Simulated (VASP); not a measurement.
# Er (P6_3/mmc) in VASP: single point with PBEsol+U

Aim: the single point of Er with PBEsol+U.

Program: VASP 6.6.1. These are calculated values, not measurements. Logs are shortened: lines on timing, memory, paths and dates and some standing lists are left out, and cuts for length are marked.

## (1) The cell of the first run

Symmetry: P6_3/mmc, No. 194, hexagonal system. Conventional cell: a = 3.756 Å, b = 3.756 Å, c = 6.243 Å, α = 90.00°, β = 90.00°, γ = 120.00°. Within 4.9 Å of Er (site symmetry -6m2) lie 12 Er at 3.76 to 3.80 Å.

## (2) Single point, PBEsol+U, collinear spin, antiferromagnetic start

INCAR reads:

```
SYSTEM = Er
PREC     = Accurate       ! precision mode
ENCUT    = 520            ! plane-wave cutoff, eV
EDIFF    = 1E-6           ! SCF threshold, eV
ISMEAR   = 0              ! smearing method
SIGMA    = 0.1            ! smearing width, eV
LREAL    = .FALSE.        ! projectors in reciprocal space
LASPH    = .TRUE.         ! aspherical terms in the spheres
NELM     = 150            ! most SCF steps
ALGO     = Normal         ! electronic algorithm
ISIF     = 2              ! what is computed and relaxed
LWAVE    = .FALSE.        ! write WAVECAR
LCHARG   = .FALSE.        ! write CHGCAR
ISPIN    = 2              ! spin polarisation
MAGMOM   = 3 -3           ! initial moments
LORBIT   = 11             ! projections on sites
LMAXMIX  = 6              ! l up to which the mixer works
LDAU     = .TRUE.         ! DFT+U
LDAUTYPE = 2            
LDAUL    = 3              ! shell
LDAUU    = 6              ! U, eV
LDAUJ    = 0            
LDAUPRINT= 1            
GGA      = PS             ! functional
NBANDS   = 33             ! bands
```

KPOINTS reads:

```
Automatic mesh
0
G
  12 12 6
  0 0 0
```

POSCAR reads:

```
Er
1.0
    3.7562697083      0.0000000000      0.0000000000
   -1.8781348541      3.2530249908      0.0000000000
    0.0000000000      0.0000000000      6.2429037729
Er
2
Direct
    0.3333333333      0.6666666667      0.2500000000
    0.6666666667      0.3333333333      0.7500000000
```

Potentials or basis: VASP PAW PBE potentials, release 64 (Er).

On the command line:

```
$ cat potpaw_PBE.64/Er/POTCAR > POTCAR
$ mpirun -np 1 vasp_std > vasp.out
```

OUTCAR:

```text
SYSTEM = Er
   PREC = Accurate
   ENCUT = 520
   EDIFF = 1E-6
   ISMEAR = 0
   LREAL = .FALSE.
   LASPH = .TRUE.
   NELM = 150
   ISIF = 2
   ISPIN = 2
   LORBIT = 11
   GGA = PS

 ion  position               nearest neighbor table
   1  0.333  0.667  0.250-   2 3.80   2 3.80   2 3.80   2 3.80   2 3.80   2 3.80
   2  0.667  0.333  0.750-   1 3.80   1 3.80   1 3.80   1 3.80   1 3.80   1 3.80

  LATTYP: Found a hexagonal cell.
 ALAT       =     3.7562697083
 C/A-ratio  =     1.6619956121

  Lattice vectors:

 A1 = (   3.7562697083,   0.0000000000,   0.0000000000)
 A2 = (  -1.8781348541,   3.2530249908,   0.0000000000)
 A3 = (   0.0000000000,   0.0000000000,   6.2429037729)

Analysis of symmetry for initial positions (statically):
=====================================================================
 Subroutine PRICEL returns:
 Original cell was already a primitive cell.

 Routine SETGRP: Setting up the symmetry group for a
 hexagonal supercell.

 Subroutine GETGRP returns: Found 24 space group operations
 (whereof 12 operations were pure point group operations)
 out of a pool of 24 trial point group operations.

The static configuration has the point symmetry D_3d.
 The point group associated with its full space group is D_6h.

Analysis of symmetry for dynamics (positions and initial velocities):
=====================================================================
 Subroutine PRICEL returns:
 Original cell was already a primitive cell.

 Routine SETGRP: Setting up the symmetry group for a
 hexagonal supercell.

 Subroutine GETGRP returns: Found 24 space group operations
 (whereof 12 operations were pure point group operations)
 out of a pool of 24 trial point group operations.

The dynamic configuration has the point symmetry D_3d.
 The point group associated with its full space group is D_6h.

Analysis of structural, dynamic, and magnetic symmetry:
=====================================================================
 Subroutine PRICEL returns:
 Original cell was already a primitive cell.

 Routine SETGRP: Setting up the symmetry group for a
 hexagonal supercell.

 Subroutine GETGRP returns: Found 24 space group operations
 (whereof 12 operations were pure point group operations)
 out of a pool of 24 trial point group operations.

The overall configuration has the point symmetry D_3d.
 The point group associated with its full space group is D_6h.

 Subroutine INISYM returns: Found 24 space group operations
 (whereof 12 operations are pure point group operations),
 and found     1 'primitive' translations

----------------------------------------------------------------------------------------

                                     Primitive cell

[... 173 lines left out ...]
  o =  0.9947  v = -0.0000 -0.0000 -0.3658 -0.0000 -0.9307  0.0000  0.0000  0.0000  0.0000  0.0000  0.0000  0.0000  0.0000  0.0000      0.0000  0.0000  0.0000  0.0000  0.0000  0.0000  0.0000  0.0000  0.0000  0.0000  0.0000  0.0000  0.0000  0.0000
  o =  0.9947  v = -1.0000 -0.0000  0.0000  0.0000  0.0000 -0.0000 -0.0000  0.0000  0.0000  0.0000  0.0000  0.0000  0.0000  0.0000      0.0000  0.0000  0.0000  0.0000  0.0000  0.0000  0.0000  0.0000  0.0000  0.0000  0.0000  0.0000  0.0000  0.0000

atom =   2  type =  1  l = 3

 onsite density matrix

spin component  1

  0.0053 -0.0000 -0.0000  0.0000 -0.0000  0.0000 -0.0000
 -0.0000  0.9919 -0.0000 -0.0000  0.0000 -0.0000 -0.0000
 -0.0000 -0.0000  0.0469  0.0000  0.0000 -0.0000  0.0000
  0.0000 -0.0000  0.0000  0.9926  0.0000 -0.0000 -0.0000
 -0.0000  0.0000  0.0000  0.0000  0.0469 -0.0000 -0.0000
  0.0000 -0.0000 -0.0000 -0.0000 -0.0000  0.9919  0.0000
 -0.0000 -0.0000  0.0000 -0.0000 -0.0000  0.0000  0.9918

spin component  2

  0.9947 -0.0000 -0.0000  0.0000 -0.0000 -0.0000  0.0000
 -0.0000  0.9937 -0.0000 -0.0000  0.0000  0.0000  0.0000
 -0.0000 -0.0000  0.9947 -0.0000  0.0000  0.0000  0.0000
  0.0000 -0.0000 -0.0000  0.9940  0.0000 -0.0000 -0.0000
 -0.0000  0.0000  0.0000  0.0000  0.9947  0.0000 -0.0000
 -0.0000  0.0000  0.0000 -0.0000  0.0000  0.9937  0.0000
  0.0000  0.0000  0.0000 -0.0000 -0.0000  0.0000  0.9934

 occupancies and eigenvectors

  o =  0.0053  v =  1.0000  0.0000  0.0000 -0.0000  0.0000 -0.0000  0.0000  0.0000  0.0000  0.0000  0.0000  0.0000  0.0000  0.0000      0.0000  0.0000  0.0000  0.0000  0.0000  0.0000  0.0000  0.0000  0.0000  0.0000  0.0000  0.0000  0.0000  0.0000
  o =  0.0469  v = -0.0000  0.0000  0.9311  0.0000 -0.3648 -0.0000 -0.0000  0.0000  0.0000  0.0000  0.0000  0.0000  0.0000  0.0000      0.0000  0.0000  0.0000  0.0000  0.0000  0.0000  0.0000  0.0000  0.0000  0.0000  0.0000  0.0000  0.0000  0.0000
  o =  0.0469  v =  0.0000  0.0000 -0.3648  0.0000 -0.9311 -0.0000 -0.0000  0.0000  0.0000  0.0000  0.0000  0.0000  0.0000  0.0000      0.0000  0.0000  0.0000  0.0000  0.0000  0.0000  0.0000  0.0000  0.0000  0.0000  0.0000  0.0000  0.0000  0.0000
  o =  0.9918  v =  0.0000 -0.0000 -0.0000 -0.0000  0.0000  0.0000 -1.0000  0.0000  0.0000  0.0000  0.0000  0.0000  0.0000  0.0000      0.0000  0.0000  0.0000  0.0000  0.0000  0.0000  0.0000  0.0000  0.0000  0.0000  0.0000  0.0000  0.0000  0.0000
  o =  0.9919  v = -0.0000 -0.0573 -0.0000 -0.0000  0.0000 -0.9984  0.0000  0.0000  0.0000  0.0000  0.0000  0.0000  0.0000  0.0000      0.0000  0.0000  0.0000  0.0000  0.0000  0.0000  0.0000  0.0000  0.0000  0.0000  0.0000  0.0000  0.0000  0.0000
  o =  0.9919  v = -0.0000  0.9984 -0.0000  0.0000  0.0000 -0.0573 -0.0000  0.0000  0.0000  0.0000  0.0000  0.0000  0.0000  0.0000      0.0000  0.0000  0.0000  0.0000  0.0000  0.0000  0.0000  0.0000  0.0000  0.0000  0.0000  0.0000  0.0000  0.0000
  o =  0.9926  v = -0.0000  0.0000  0.0000 -1.0000 -0.0000  0.0000  0.0000  0.0000  0.0000  0.0000  0.0000  0.0000  0.0000  0.0000      0.0000  0.0000  0.0000  0.0000  0.0000  0.0000  0.0000  0.0000  0.0000  0.0000  0.0000  0.0000  0.0000  0.0000
  o =  0.9934  v =  0.0000  0.0000  0.0000  0.0000  0.0000  0.0000  0.0000  0.0000  0.0000  0.0000 -0.0000 -0.0000  0.0000 -1.0000      0.0000  0.0000  0.0000  0.0000  0.0000  0.0000  0.0000  0.0000  0.0000  0.0000  0.0000  0.0000  0.0000  0.0000
  o =  0.9937  v =  0.0000  0.0000  0.0000  0.0000  0.0000  0.0000  0.0000  0.0000  0.9991 -0.0000  0.0000 -0.0000 -0.0430  0.0000      0.0000  0.0000  0.0000  0.0000  0.0000  0.0000  0.0000  0.0000  0.0000  0.0000  0.0000  0.0000  0.0000  0.0000
  o =  0.9937  v =  0.0000  0.0000  0.0000  0.0000  0.0000  0.0000  0.0000 -0.0000 -0.0430 -0.0000 -0.0000  0.0000 -0.9991 -0.0000      0.0000  0.0000  0.0000  0.0000  0.0000  0.0000  0.0000  0.0000  0.0000  0.0000  0.0000  0.0000  0.0000  0.0000
  o =  0.9940  v =  0.0000  0.0000  0.0000  0.0000  0.0000  0.0000  0.0000 -0.0000 -0.0000 -0.0000  1.0000  0.0000 -0.0000 -0.0000      0.0000  0.0000  0.0000  0.0000  0.0000  0.0000  0.0000  0.0000  0.0000  0.0000  0.0000  0.0000  0.0000  0.0000
  o =  0.9947  v =  0.0000  0.0000  0.0000  0.0000  0.0000  0.0000  0.0000  0.0000  0.0000  0.9307  0.0000 -0.3658 -0.0000  0.0000      0.0000  0.0000  0.0000  0.0000  0.0000  0.0000  0.0000  0.0000  0.0000  0.0000  0.0000  0.0000  0.0000  0.0000
  o =  0.9947  v =  0.0000  0.0000  0.0000  0.0000  0.0000  0.0000  0.0000 -0.0000 -0.0000 -0.3658  0.0000 -0.9307 -0.0000  0.0000      0.0000  0.0000  0.0000  0.0000  0.0000  0.0000  0.0000  0.0000  0.0000  0.0000  0.0000  0.0000  0.0000  0.0000
  o =  0.9947  v =  0.0000  0.0000  0.0000  0.0000  0.0000  0.0000  0.0000 -1.0000  0.0000  0.0000 -0.0000  0.0000  0.0000 -0.0000      0.0000  0.0000  0.0000  0.0000  0.0000  0.0000  0.0000  0.0000  0.0000  0.0000  0.0000  0.0000  0.0000  0.0000

 number of electron      43.9999986 magnetization      -0.0000000

 Free energy of the ion-electron system (eV)
  ---------------------------------------------------
  ext. energy  EPLUGINS =         0.00000000
  ---------------------------------------------------
  free energy    TOTEN  =        -7.89564910 eV

  energy without entropy =       -7.84791649  energy(sigma->0) =       -7.87178279

 E-fermi :   1.6309     XC(G=0):  -9.4682

 val. band max:        1.6290416634   @ k =   0.2500   0.1667   0.3333
 cond. band min:       1.6335789695   @ k =   0.3333   0.0833   0.0000
 fundamental gap:      0.0045373061
 Fermi energy:         1.6309100368

 spin component 1

 k-point     1 :       0.0000    0.0000    0.0000
  band No.  band energies     occupation
      1     -49.8756      1.00000
      2     -48.5488      1.00000
      3     -23.7267      1.00000
      4     -23.4361      1.00000
      5     -23.4361      1.00000
      6     -22.7175      1.00000
[... 1721 lines left out ...]
     32       5.8710      0.00000
     33       6.6530      0.00000

 [... further k-points ...]

------------------------ aborting loop because EDIFF is reached ----------------------------------------

  FORCE on cell =-STRESS in cart. coord.  units (eV):
  Direction    XX          YY          ZZ          XY          YZ          ZX
  --------------------------------------------------------------------------------------
  -------------------------------------------------------------------------------------
  Total       -2.5650634     -2.5650634     -3.5168210     -0.0000000     -0.0000000      0.0000000
  in kB      -53.8738330    -53.8738330    -73.8635263     -0.0000000     -0.0000000      0.0000000
  external PRESSURE =     -60.5370641 kB  Pullay stress =       0.0000000 kB

 VOLUME and BASIS-vectors are now :
 -----------------------------------------------------------------------------
  energy-cutoff  :      520.00
  volume of cell :       76.28
      direct lattice vectors                 reciprocal lattice vectors
     3.756269708  0.000000000  0.000000000     0.266221565  0.153703092  0.000000000
    -1.878134854  3.253024991  0.000000000     0.000000000  0.307406184  0.000000000
     0.000000000  0.000000000  6.242903773     0.000000000  0.000000000  0.160181870

 POSITION                                       TOTAL-FORCE (eV/Angst)
 -----------------------------------------------------------------------------------
     -0.00000      2.16868      1.56073         0.000000     -0.000000      0.000000
      1.87813      1.08434      4.68218        -0.000000      0.000000      0.000000
 -----------------------------------------------------------------------------------
    total drift:                               -0.000001      0.000000     -0.000000

  FREE ENERGIE OF THE ION-ELECTRON SYSTEM (eV)
  ---------------------------------------------------
  free  energy   TOTEN  =        -7.8956490956 eV

  energy  without entropy=       -7.8479164861  energy(sigma->0) =       -7.87178279

 total charge

# of ion       s       p       d       f       tot
--------------------------------------------------
    1        2.133   5.736   0.441  11.023  19.333
    2        2.133   5.736   0.441  11.023  19.333
--------------------------------------------------
tot          4.267  11.471   0.881  22.046  38.665

 magnetization (x)

# of ion       s       p       d       f       tot
--------------------------------------------------
    1        0.007  -0.015   0.076   2.888   2.955
    2       -0.007   0.015  -0.076  -2.888  -2.955
--------------------------------------------------
tot          0.000   0.000   0.000   0.000   0.000
```

Wall time 35 min (1 thread of Intel Xeon Platinum 8259CL at 2.50GHz (Skylake/Cascade Lake), shared host); peak memory 0.43 GiB.

What came out:

```
Free energy                                           : -7.8956 eV
Pressure                                              : -6.1 GPa
Band gap on the k mesh                                : zero (filled and empty bands overlap)
Net moment                                            : 0.00 μB per cell
Site moments                                          : Er +2.96, -2.96 μB
Valence electrons inside the program's atomic spheres : Er 19.33
```

Levels at points of the mesh, in eV from the Fermi level:
Spin up:
```csv
k point,band 18,band 19,band 20,band 21,band 22,band 23,band 24,band 25,band 26,band 27
"(0.00, 0.00, 0.00)",-6.01,-6.01,-4.99,-2.11,0.14,0.16,0.16,0.62,1.73,1.88
"(0.50, 0.00, 0.00)",-6.01,-5.98,-1.86,-1.03,-0.58,-0.16,0.12,0.16,0.76,1.13
"(0.00, 0.00, 0.50)",-6.00,-6.00,-3.88,-3.65,0.16,0.16,0.62,0.67,0.91,1.78
"(0.50, 0.00, 0.50)",-6.01,-5.98,-1.68,-1.56,-0.03,0.09,0.14,0.18,0.74,0.97
```
Spin down:
```tsv
k point	band 19	band 20	band 21	band 22	band 23	band 24	band 25	band 26
(0.00, 0.00, 0.00)	-6.01	-4.99	-2.11	0.14	0.16	0.16	0.62	1.73
(0.50, 0.00, 0.00)	-5.98	-1.86	-1.03	-0.58	-0.16	0.12	0.16	0.76
(0.00, 0.00, 0.50)	-6.00	-3.88	-3.65	0.16	0.16	0.62	0.67	0.91
(0.50, 0.00, 0.50)	-5.98	-1.68	-1.56	-0.03	0.09	0.14	0.18	0.74
```

Eigenvalues of the final occupation matrices:
```csv
site,spin,trace,eigenvalues
site 1 f,1,6.96,0.99 0.99 0.99 0.99 0.99 0.99 0.99
site 1 f,2,4.07,0.01 0.05 0.05 0.99 0.99 0.99 0.99
site 2 f,1,4.07,0.01 0.05 0.05 0.99 0.99 0.99 0.99
site 2 f,2,6.96,0.99 0.99 0.99 0.99 0.99 0.99 0.99
```

Caveat: the magnetic or orbital state may not be the lowest; the cell stands under tension; the antiferromagnetic order is the one typed at the start, and another may lie lower; the PAW data sets were made with another functional, which shifts forces and pressure a little; spin-orbit coupling is left out, which moves the levels of the heavy elements. The state reached can hang on the start; a lower one may exist.
